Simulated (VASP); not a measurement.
Crystal: AlAg.

```xyz
4
Lattice="-2.9264 0.0000 0.0000 0.0000 0.0000 -4.4276 0.0000 -5.0687 0.0000" Properties=species:S:1:pos:R:3 pbc="T T T"
Al   -1.4809   -2.5542   -2.2375
Al   -2.9087   -5.0488   -2.1901
Ag   -2.9232   -1.6430   -4.4091
Ag   -1.4664   -4.2704   -0.0185
```

The cell comes from a database or a generator and needn't be the stable form of this composition.

The cell isn't the ideal one: a zone-boundary wave of random shape, sigma 0.02 Å.

```yaml
Program: VASP 6.6.1
Task: relaxation of cell and atoms
Functional: PBE
Potentials_or_basis: VASP PAW PBE potentials, release 64 (Al, Ag)
Cutoff: 600 eV
k_mesh: 9 × 6 × 5
Occupations: methfessel-paxton, width 0.1 eV
Spin: no spin polarisation
```

At the start: pressure 3.0 GPa; volume 16.42 Å³/atom.

Task: Where does the relaxation end?

Result: Over 18 steps the energy falls by 14.7 meV/atom and the volume is 16.92 Å³/atom (+3.0 %); space group P-6m2 (No. 187, to 0.05 Å).

Step by step:
| step | energy change (eV) | largest force (eV/Å) | pressure (GPa) | volume (Å³) |
| --- | --- | --- | --- | --- |
| 1 | 0.0000 | 0.4682 | 3.04 | 65.67 |
| 2 | -0.0425 | 0.1844 | -1.33 | 68.67 |
| 3 | -0.0427 | 0.2004 | -1.05 | 68.45 |
| 4 | -0.0549 | 0.1034 | -0.32 | 67.94 |
| 5 | -0.0563 | 0.0826 | 0.03 | 67.71 |
| 6 | -0.0563 | 0.0808 | 0.08 | 67.68 |
| 7 | -0.0577 | 0.0539 | 0.00 | 67.71 |
| 8 | -0.0585 | 0.0191 | -0.10 | 67.75 |
| 9 | -0.0586 | 0.0141 | 0.10 | 67.61 |
| 10 | -0.0586 | 0.0146 | 0.07 | 67.62 |
| 11 | -0.0586 | 0.0108 | 0.01 | 67.66 |
| 12 | -0.0586 | 0.0104 | -0.02 | 67.69 |
| 13 | -0.0586 | 0.0080 | 0.01 | 67.67 |
| 14 | -0.0587 | 0.0081 | 0.02 | 67.66 |
| 15 | -0.0587 | 0.0053 | -0.02 | 67.69 |
| 16 | -0.0587 | 0.0041 | -0.05 | 67.71 |
| 17 | -0.0587 | 0.0045 | -0.04 | 67.70 |
| 18 | -0.0587 | 0.0033 | 0.00 | 67.67 |

Final structure:
```
Al Ag
1.0
    -2.97964    0.00004   -0.00012
    -0.00021   -0.00003   -4.38613
     0.00009   -5.17819   -0.00006
Al Ag
2 2
Cartesian
  -1.4907 -2.5898 -2.1934
  -2.9788 0.0000 -2.1929
  -0.0013 -1.7258 -0.0002
  -1.4887 -4.3146 -4.3861
```

The PBE cell relaxation behind this (4 atoms in its input) took 20 min on one MPI rank of Intel Xeon Platinum 8488C (Sapphire Rapids). Command: `mpirun -np 1 vasp_std > vasp.out`. The host was shared, so the time is rough.
